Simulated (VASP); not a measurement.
A run of VASP 6.6.1 is set up as follows.

The input INCAR:

```
ALGO = Normal
EDIFF = 1E-6
ENCUT = 520
GGA = PE
ISIF = 2
ISMEAR = 0
ISPIN = 2
LASPH = True
LCHARG = False
LMAXMIX = 6
LORBIT = 11
LREAL = False
LWAVE = False
MAGMOM = 2 0 0
NELM = 150
PREC = Accurate
SIGMA = 0.013000000000000001
```

Contents of KPOINTS:

```
k-points
0
Gamma
  8 8 4
```

File POSCAR:

```
TmI2
1.0
    4.0901500558      0.0000000000      0.0000000000
   -2.0450750279      3.5421738536      0.0000000000
    0.0000000000      0.0000000000      7.6092663300
Tm I
1 2
Direct
    0.0000000000      0.0000000000      0.0000000000
    0.3333333333      0.6666666667      0.2492438400
    0.6666666667      0.3333333333      0.7507561600
```

Potentials or basis: VASP PAW PBE potentials, release 64 (Tm, I).

The run is started by

```bash
$ cat potpaw_PBE.64/Tm/POTCAR potpaw_PBE.64/I/POTCAR > POTCAR
$ mpirun -np 1 vasp_std > vasp.out
```

(1) Estimate the site moments.

(2) What does it give for the net moment?

Answers

(1) Tm +1.07; I +0.00 μB.

(2) 1.00 μB per cell.

Caveat: the magnetic or orbital state may not be the lowest.

The PBE single point behind this (3 atoms in its input) took 21 min (wall time) on one MPI rank of Intel Xeon Platinum 8488C (Sapphire Rapids). The host was shared, so the time is rough.
